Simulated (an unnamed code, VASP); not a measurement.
## Cross-check of CrSBr between VASP and the unnamed code

One calculation is typed for both programs; each brings its own data sets and cutoff. How far apart do they land?

Program: the unnamed code. Level of theory: plane waves, with VASP 6.6.1 beside it; single point at PBEsol, DFT+U and relaxation of the atoms at LDA, DFT+U. Results are calculated unless marked as measured.

**1. The starting structure**

It takes space group Pmmn (No. 59, orthorhombic). Conventional cell: a = 3.540 Å, b = 4.755 Å, c = 8.394 Å, α = 90.00°, β = 90.00°, γ = 90.00°. Br has 2 Cr at 2.51 Å nearest. Nearest to Cr lie 4 S at 2.39 to 2.42 Å and 2 Br at 2.51 Å. Nearest to S lie 4 Cr at 2.39 to 2.42 Å. Farther neighbours and most contacts between anions are not listed.

As a file:

```cif
data_structure
_symmetry_space_group_name_H-M 'Pmmn:1'
_symmetry_Int_Tables_number 59
_cell_length_a 3.5405
_cell_length_b 4.7555
_cell_length_c 8.3940
_cell_angle_alpha 90.000
_cell_angle_beta 90.000
_cell_angle_gamma 90.000
_cell_volume 141.33
loop_
_atom_site_label
_atom_site_type_symbol
_atom_site_symmetry_multiplicity
_atom_site_Wyckoff_symbol
_atom_site_fract_x
_atom_site_fract_y
_atom_site_fract_z
_atom_site_occupancy
Br1 Br 2 a 0.50000 0.50000 0.33404 1
Cr1 Cr 2 b 0.00000 0.50000 0.12126 1
S1 S 2 a 0.00000 0.00000 0.07050 1
```

**2. The unnamed code: single point, PBEsol, DFT+U**

The unnamed code runs on its default PAW (the set named soft_2) files.

With cell and atoms fixed, the geometry can't cause a difference; cores, projectors, grids and the points listed under the comparison can.

File input.yaml:

```yaml
crystal:
  lattice:
    - [3.54045614, 0.0, 0.0]
    - [0.0, 4.75547185, 0.0]
    - [0.0, 0.0, 8.39404235]
  atoms:
    - { symbol: Br, position: [0.5, 0.5, 0.33404214] }
    - { symbol: Br, position: [0.0, 0.0, 0.66595786] }
    - { symbol: Cr, position: [0.0, 0.5, 0.1212566], spin: 3.0 }
    - { symbol: Cr, position: [0.5, 0.0, 0.8787434], spin: 3.0 }
    - { symbol: S, position: [0.0, 0.0, 0.07049857] }
    - { symbol: S, position: [0.5, 0.5, 0.92950143] }
hamiltonian:
  xc: pbesol
  pseudopotentials: { kind: paw }
  hubbard: { sites: [{ species: Cr, l: d, u_eff: 3.7 }] }
magnetization:
  spin_polarized: true
kpoints:
  mp_grid: { grid: [6, 6, 4] }
scf:
  occupations: { method: gaussian, width: 0.05 }
  n_extra_bands: 10
output:
  forces: true
  stress: true
  eigenvalues: true
  write_density: true
  write_potential: true
  elf: true
  volumetric_format: npy
```

Launch:

```console
> dft run input.yaml --threads 4 --pin off --max-ram 9216MiB --backend cpu --events-out ev --progress --plain --runs-dir out
```

Numbers of over 12 decimals in the logs are rounded to 6 here.

What it wrote:

```text
Br: projections on atomic orbitals take those of the free atom [Ar 3d10] 4s2 4p5, of charge +0.00 (hamiltonian.pseudopotentials.projection_atoms); the dataset's partial waves leave at most 2.8e-6 of an orbital's norm unspanned inside its sphere
Cr: projections on atomic orbitals take those of the free atom [Ne] 3s2 3p6 3d5 4s1, of charge +0.00 (hamiltonian.pseudopotentials.projection_atoms); the dataset's partial waves leave at most 7.0e-7 of an orbital's norm unspanned inside its sphere
S: projections on atomic orbitals take those of the free atom [Ne] 3s2 3p4, of charge +0.00 (hamiltonian.pseudopotentials.projection_atoms); the dataset's partial waves leave at most 1.6e-7 of an orbital's norm unspanned inside its sphere
scf.n_extra_bands = 10 over 27 filled bands (N_el = 54.0): the run solves 37 bands
Engine: dft, aarch64-unknown-linux-gnu
Pseudopotentials: kind: paw
Pseudopotential: Br, paw, valence charge 7, recommended cutoff 420 eV (normal), Br.paw
Pseudopotential: Cr, paw, valence charge 14, recommended cutoff 420 eV (normal), Cr.paw
Pseudopotential: S, paw, valence charge 6, recommended cutoff 420 eV (normal), S.paw
Functional definition: PBEsol
  exchange = pbesol_x
  correlation = pbesol_c
Crystal: 6 atoms, lattice volume = 141.327 Å³
Basis set: ecut = 420 eV, 2721 PW (Γ), exchange–correlation on 48×64×120 points (8 copies of the dense FFT grid, shifted against one another)
Bands: 37, of which v1, the nominal top of the filled ones, is band 27 counted from 1 (26 counted from 0)
Symmetry: 8 space group operations
Space group: Pmmn (ITA 59), of the structure as read, at distance tolerance 5.2e-5 Å
Magnetic group: BNS 59.405 (UNI 503), of the structure as read, at distance tolerance 5.2e-5 Å
k-points: 48 of 144
Non-local potential: Br, projectors of the file, l = 0: 2, l = 1: 2, l = 2: 2
Non-local potential: Cr, projectors of the file, l = 0: 3, l = 1: 2, l = 2: 3, l = 3: 1
Non-local potential: S, projectors of the file, l = 0: 2, l = 1: 2, l = 2: 2
PAW form: soft (Blöchl's): semilocal exchange-correlation on the pseudo side does not see the compensation charge
PAW frozen core: Br, regenerated for the run's functional, and the local potential with it (the file was generated under x = pbe(κ = 0.804, μ = 0.219515), c = pbe(β = 0.066725))
PAW frozen core: Cr, regenerated for the run's functional, and the local potential with it (the file was generated under x = pbe(κ = 0.804, μ = 0.219515), c = pbe(β = 0.066725))
PAW frozen core: S, regenerated for the run's functional, and the local potential with it (the file was generated under x = pbe(κ = 0.804, μ = 0.219515), c = pbe(β = 0.066725))
PAW one-centre angular grid: Br, 110 points (default); XC on 64 Gauss nodes
PAW one-centre angular grid: Cr, 590 points (default); XC on 64 Gauss nodes
PAW one-centre angular grid: S, 110 points (default); XC on 64 Gauss nodes
Initial density: superposition of atomic densities (chi_scale 0.1, normalization cell, long waves kept (reshape's long-wave potential 0.92 eV rms))
Starting moments: Σ|m| = 6 μB on 2 of 6 sites
Initial wavefunctions: pseudopotential atomic-orbital guess
Functional: x = pbesol(κ = 0.804, μ = 0.123457), c = pbesol(β = 0.046)
SCF iter   1: F=—  HF=-13946.894168 eV  |F-HF|=—  |Δ(HF+E_count)|=         —  Δρ=6.98e-2 (↑6.98e-2 ↓3.61e-2)  dr2=7.70e1  dr2_m=8.14e-1  M=6.004 μB ∫|m|=8.731 μB  β_m=1.00  ethr=3.10e-3  ⟨swp⟩=10.2  Hψ=18544  notcnv=0
preconditioner: auto → Kerker (q_TF=auto, 2.324 Å⁻¹)  [metal: Δε(μ)=0.039 eV  Ē_g=8.610 eV  σ=0.050 eV  W_gap=0.40  n_scr=30 (ndim 8)  ℏωp=19.3 eV  f_vac=0.092  D(μ)=1.28/eV (n_scr^D=2)]
spin=Collinear: Kerker preconditioning applied to the charge; magnetization (m = ρ↑ − ρ↓) channel mixes plain (no charge-response kernel on spin).
SCF iter   2: F=—  HF=-13943.200821 eV  |F-HF|=—  |Δ(HF+E_count)|=    3.69e0  Δρ=2.95e-2 (↑2.95e-2 ↓2.31e-2)  dr2=1.91e1  dr2_m=1.36e-1  M=6.000 μB ∫|m|=8.406 μB  β_m=1.00  ethr=3.10e-3  ⟨swp⟩=3.2  Hψ=7800  notcnv=0  defer=274
SCF iter   3: F=—  HF=-13942.031860 eV  |F-HF|=—  |Δ(HF+E_count)|=    1.17e0  Δρ=1.50e-2 (↑1.29e-2 ↓1.50e-2)  dr2=8.61e0  dr2_m=2.89e-2  M=6.000 μB ∫|m|=8.426 μB  β_m=1.00  ethr=3.10e-3  ⟨swp⟩=2.9  Hψ=7084  notcnv=0  defer=273
SCF iter   4: F=—  HF=-13941.186088 eV  |F-HF|=—  |Δ(HF+E_count)|=   8.46e-1  Δρ=1.29e-2 (↑1.29e-2 ↓7.90e-3)  dr2=2.04e0  dr2_m=3.23e-2  M=6.000 μB ∫|m|=8.342 μB  β_m=1.00  ethr=3.10e-3  ⟨swp⟩=2.7  Hψ=5879  notcnv=0  defer=266
SCF iter   5: F=—  HF=-13941.031842 eV  |F-HF|=—  |Δ(HF+E_count)|=   1.54e-1  Δρ=2.17e-2 (↑2.17e-2 ↓6.66e-3)  dr2=1.14e0  dr2_m=9.79e-2  M=6.000 μB ∫|m|=7.870 μB  β_m=0.30  ethr=3.10e-3  ⟨swp⟩=3.0  Hψ=6786  notcnv=0  defer=267
SCF iter   6: F=—  HF=-13940.967764 eV  |F-HF|=—  |Δ(HF+E_count)|=   6.41e-2  Δρ=7.32e-3 (↑7.32e-3 ↓4.81e-3)  dr2=2.30e-1  dr2_m=1.30e-2  M=6.000 μB ∫|m|=7.978 μB  β_m=1.00  ethr=2.12e-3  ⟨swp⟩=2.5  Hψ=5604  notcnv=0  defer=267
SCF iter   7: F=—  HF=-13941.064983 eV  |F-HF|=—  |Δ(HF+E_count)|=   9.72e-2  Δρ=6.21e-3 (↑6.21e-3 ↓2.75e-3)  dr2=1.97e-1  dr2_m=5.58e-3  M=6.000 μB ∫|m|=8.034 μB  β_m=1.00  ethr=4.25e-4  ⟨swp⟩=2.8  Hψ=6625  notcnv=0  defer=273
SCF iter   8: F=—  HF=-13941.078147 eV  |F-HF|=—  |Δ(HF+E_count)|=   1.32e-2  Δρ=2.17e-3 (↑2.17e-3 ↓2.00e-3)  dr2=3.21e-2  dr2_m=2.44e-3  M=6.000 μB ∫|m|=7.919 μB  β_m=0.30  ethr=3.65e-4  ⟨swp⟩=2.4  Hψ=5181  notcnv=0  defer=273
SCF iter   9: F=—  HF=-13941.108029 eV  |F-HF|=—  |Δ(HF+E_count)|=   2.99e-2  Δρ=1.56e-3 (↑1.56e-3 ↓1.43e-3)  dr2=4.62e-3  dr2_m=2.24e-3  M=6.000 μB ∫|m|=7.881 μB  β_m=0.30  ethr=5.94e-5  ⟨swp⟩=2.0  Hψ=5372  notcnv=0  defer=273
SCF iter  10: F=—  HF=-13941.123443 eV  |F-HF|=—  |Δ(HF+E_count)|=   1.54e-2  Δρ=2.65e-3 (↑2.65e-3 ↓8.60e-4)  dr2=8.31e-3  dr2_m=3.59e-3  M=6.000 μB ∫|m|=7.829 μB  β_m=0.30  ethr=8.55e-6  ⟨swp⟩=2.2  Hψ=4828  notcnv=0  defer=273
[...]
SCF iter  13: F=—  HF=-13941.142060 eV  |F-HF|=—  |Δ(HF+E_count)|=   3.53e-3  Δρ=1.24e-3 (↑1.24e-3 ↓8.84e-4)  dr2=2.77e-4  dr2_m=1.46e-3  M=6.000 μB ∫|m|=7.760 μB  β_m=0.30  ethr=8.59e-7  ⟨swp⟩=2.0  Hψ=5239  notcnv=0  defer=273
SCF iter  14: F=—  HF=-13941.144416 eV  |F-HF|=—  |Δ(HF+E_count)|=   2.36e-3  Δρ=9.20e-4 (↑9.20e-4 ↓8.82e-4)  dr2=1.47e-5  dr2_m=1.05e-3  M=6.000 μB ∫|m|=7.743 μB  β_m=0.30  ethr=5.14e-7  ⟨swp⟩=2.0  Hψ=5193  notcnv=0  defer=273
SCF iter  15: F=—  HF=-13941.146007 eV  |F-HF|=—  |Δ(HF+E_count)|=   1.59e-3  Δρ=8.71e-4 (↑6.24e-4 ↓8.71e-4)  dr2=1.20e-4  dr2_m=7.21e-4  M=6.000 μB ∫|m|=7.729 μB  β_m=0.30  ethr=2.73e-8  ⟨swp⟩=3.0  Hψ=7104  notcnv=0  defer=273
Mixer restart at iter 15: flushing history
spin-set hold released at iteration 15 (site moments' squared step at or under half its running peak, from the soft ceiling on): the magnetisation degrees of freedom join the quasi-Newton model from the next iteration; the mixer history was flushed
SCF iter  16: F=—  HF=-13941.147055 eV  |F-HF|=—  |Δ(HF+E_count)|=   1.05e-3  Δρ=8.56e-4 (↑8.56e-4 ↓6.63e-4)  dr2=6.34e-5  dr2_m=7.46e-4  M=6.000 μB ∫|m|=7.711 μB  β_m=0.65  ethr=2.73e-8  ⟨swp⟩=2.2  Hψ=5887  notcnv=0  defer=273
SCF iter  17: F=—  HF=-13941.148593 eV  |F-HF|=—  |Δ(HF+E_count)|=   1.54e-3  Δρ=7.37e-4 (↑7.37e-4 ↓4.49e-4)  dr2=1.62e-4  dr2_m=4.54e-4  M=6.000 μB ∫|m|=7.682 μB  β_m=0.61  ethr=2.73e-8  ⟨swp⟩=2.9  Hψ=6363  notcnv=0  defer=273
SCF iter  18: F=—  HF=-13941.149672 eV  |F-HF|=—  |Δ(HF+E_count)|=   1.08e-3  Δρ=2.28e-4 (↑2.28e-4 ↓1.88e-4)  dr2=9.26e-6  dr2_m=5.45e-5  M=6.000 μB ∫|m|=7.641 μB  β_m=0.83  ethr=2.73e-8  ⟨swp⟩=3.1  Hψ=7235  notcnv=0  defer=273
SCF iter  19: F=—  HF=-13941.149786 eV  |F-HF|=—  |Δ(HF+E_count)|=   1.14e-4  Δρ=6.01e-5 (↑6.01e-5 ↓4.51e-5)  dr2=1.65e-5  dr2_m=2.59e-7  M=6.000 μB ∫|m|=7.622 μB  β_m=0.92  ethr=1.71e-8  ⟨swp⟩=2.7  Hψ=6554  notcnv=0  defer=273
SCF iter  20: F=—  HF=-13941.149785 eV  |F-HF|=—  |Δ(HF+E_count)|=   1.31e-6  Δρ=7.68e-6 (↑7.68e-6 ↓3.78e-6)  dr2=1.47e-7  dr2_m=2.04e-8  M=6.000 μB ∫|m|=7.621 μB  β_m=0.96  ethr=1.71e-8  ⟨swp⟩=2.0  Hψ=5152  notcnv=0  defer=273
SCF iter  21: F=-13941.149785 eV  HF=-13941.149785 eV  |F-HF|=6.18e-9  |Δ(HF+E_count)|=   9.72e-8  Δρ=3.90e-6 (↑3.90e-6 ↓1.79e-6)  dr2=6.98e-8  dr2_m=3.37e-9  M=6.000 μB ∫|m|=7.621 μB  ethr=1.85e-10  ⟨swp⟩=18.7  Hψ=29045  notcnv=0
SCF 1 converged in 21 iterations: F = -13941.149785 eV  dr2 = 6.98e-8
  greatest PAW one-centre occupation: 1.000 electrons in one spin orbital (limit 2), on the Cr atom at site 3 (counted from 0), in its partial waves of l = 0
SCF converged after 21 iterations
Magnetization: 6.0000 μB (30.0000 up, 24.0000 down)
Absolute magnetization: 7.6167 μB (∫|ρ↑−ρ↓|, with the PAW one-centre terms)
Spin contamination: 0.3590 ħ² per cell (⟨S²⟩ above its minimum at these occupations)
Per-site moments (μB) at R_I (Å): [(-0.074994, 1.037335), (-0.074994, 1.037335), (2.961681, 0.986946), (2.961681, 0.986946), (-0.236473, 0.986946), (-0.236473, 0.986946)]
Free energy (F): -13941.149785 eV
Harris-Foulkes:  -13941.149785 eV  (|F-HF|=6.18e-9)
Internal energy: -13941.149785 eV  (E = F + TS)
E sigma→0 (E₀):  -13941.149785 eV
Fermi energy:    5.298672 eV
--- Per-component energies (eV) ---
  E_band       = -702.875225
  E_kinetic    = 1161.552786
  E_local      = -6826.310609  (includes V_loc(G=0)·N_el)
  E_nonlocal   = 365.016147
  E_hartree    = 2927.312767
  E_xc         = -989.520112
  E_vxc        = -733.470526  (∫ρ·V_xc dr)
  E_hubbard    = 3.990532  (on-site DFT+U / exact-exchange correction)
  E_vhub       = -9.305746  (the Hubbard potential's part of the band-sum identity)
  E_paw        = -7912.569919  (= ΣΔE_a)
  E_vpaw       = -514.999128  (= ΣTr[D̂ρ^β])
  E_aug_tail   = 0.000734  (compensation charges beyond the density's cutoff)
  E_ewald      = -2671.250551
  E_core_change = 0.628438  (= ΣΔE_core)
  E_smearing   = -0.000000  (= −TS)
  E_closure    = 0.000000  (closes the sum)
  Σ components = -13941.149785   (vs F -13941.149785, Δ=0.00e0)
--- Forces (eV/Å), atoms counted from 1 ---
  atom   1  Br     0.00000000     0.00000000    -0.02565031
  atom   2  Br     0.00000000     0.00000000     0.02565031
  atom   3  Cr     0.00000000     0.00000000     0.13438216
  atom   4  Cr     0.00000000     0.00000000    -0.13438216
  atom   5  S      0.00000000     0.00000000    -0.01562126
  atom   6  S      0.00000000     0.00000000     0.01562126
  max |Σ_I F_I| component: 1.73e-18 eV/Å
--- Stress (GPa, compression-positive) ---
        0.126096       0.000000       0.000000
        0.000000      -0.027163       0.000000
        0.000000       0.000000       0.051609
  P = ⅓ Tr σ = 0.0502 GPa (0.502 kbar)
--- Band table (eV; the first three rows and the last of 96) ---
  k-point 0 ↑: bands = [... 23 lower, 2.8310, 3.3764, 3.6904, 4.3276, 4.5568, 4.8544, 5.0671, 5.6904, ... 6 higher]
  k-point 1 ↑: bands = [... 23 lower, 3.0183, 3.4197, 3.5930, 4.1501, 4.6765, 4.8027, 5.0201, 5.5825, ... 6 higher]
  k-point 2 ↑: bands = [... 23 lower, 3.2010, 3.4648, 3.5038, 3.9154, 4.7493, 4.8633, 4.8946, 5.5304, ... 6 higher]
  k-point 47 ↓: bands = [... 23 lower, 3.8095, 8.4788, 8.4788, 8.8784, 8.8784, 9.1377, 9.1377, 9.6360, ... 6 higher]
Occupation matrices written to <dir>
```

It took 20 s on 4 threads of Arm Neoverse V1, shared host; peak memory 0.93 GiB.

The run ends at a pressure of 0.05 GPa, with forces up to 0.13 eV/Å.

(Continued in part 2 of 3.)

[Lines on the potential files, build, host, timing and source positions are cut from VASP's logs without a mark.]

[Logs are printed without paths, hosts, clocks, repeated set-up lines and the standing remarks that a program may print on its own settings, such as how far it seeks lower states.]

[Hosts, paths, dates, database ids (printed as entryN), source tags and the programs' standing remarks are cut or masked in the printed files.]
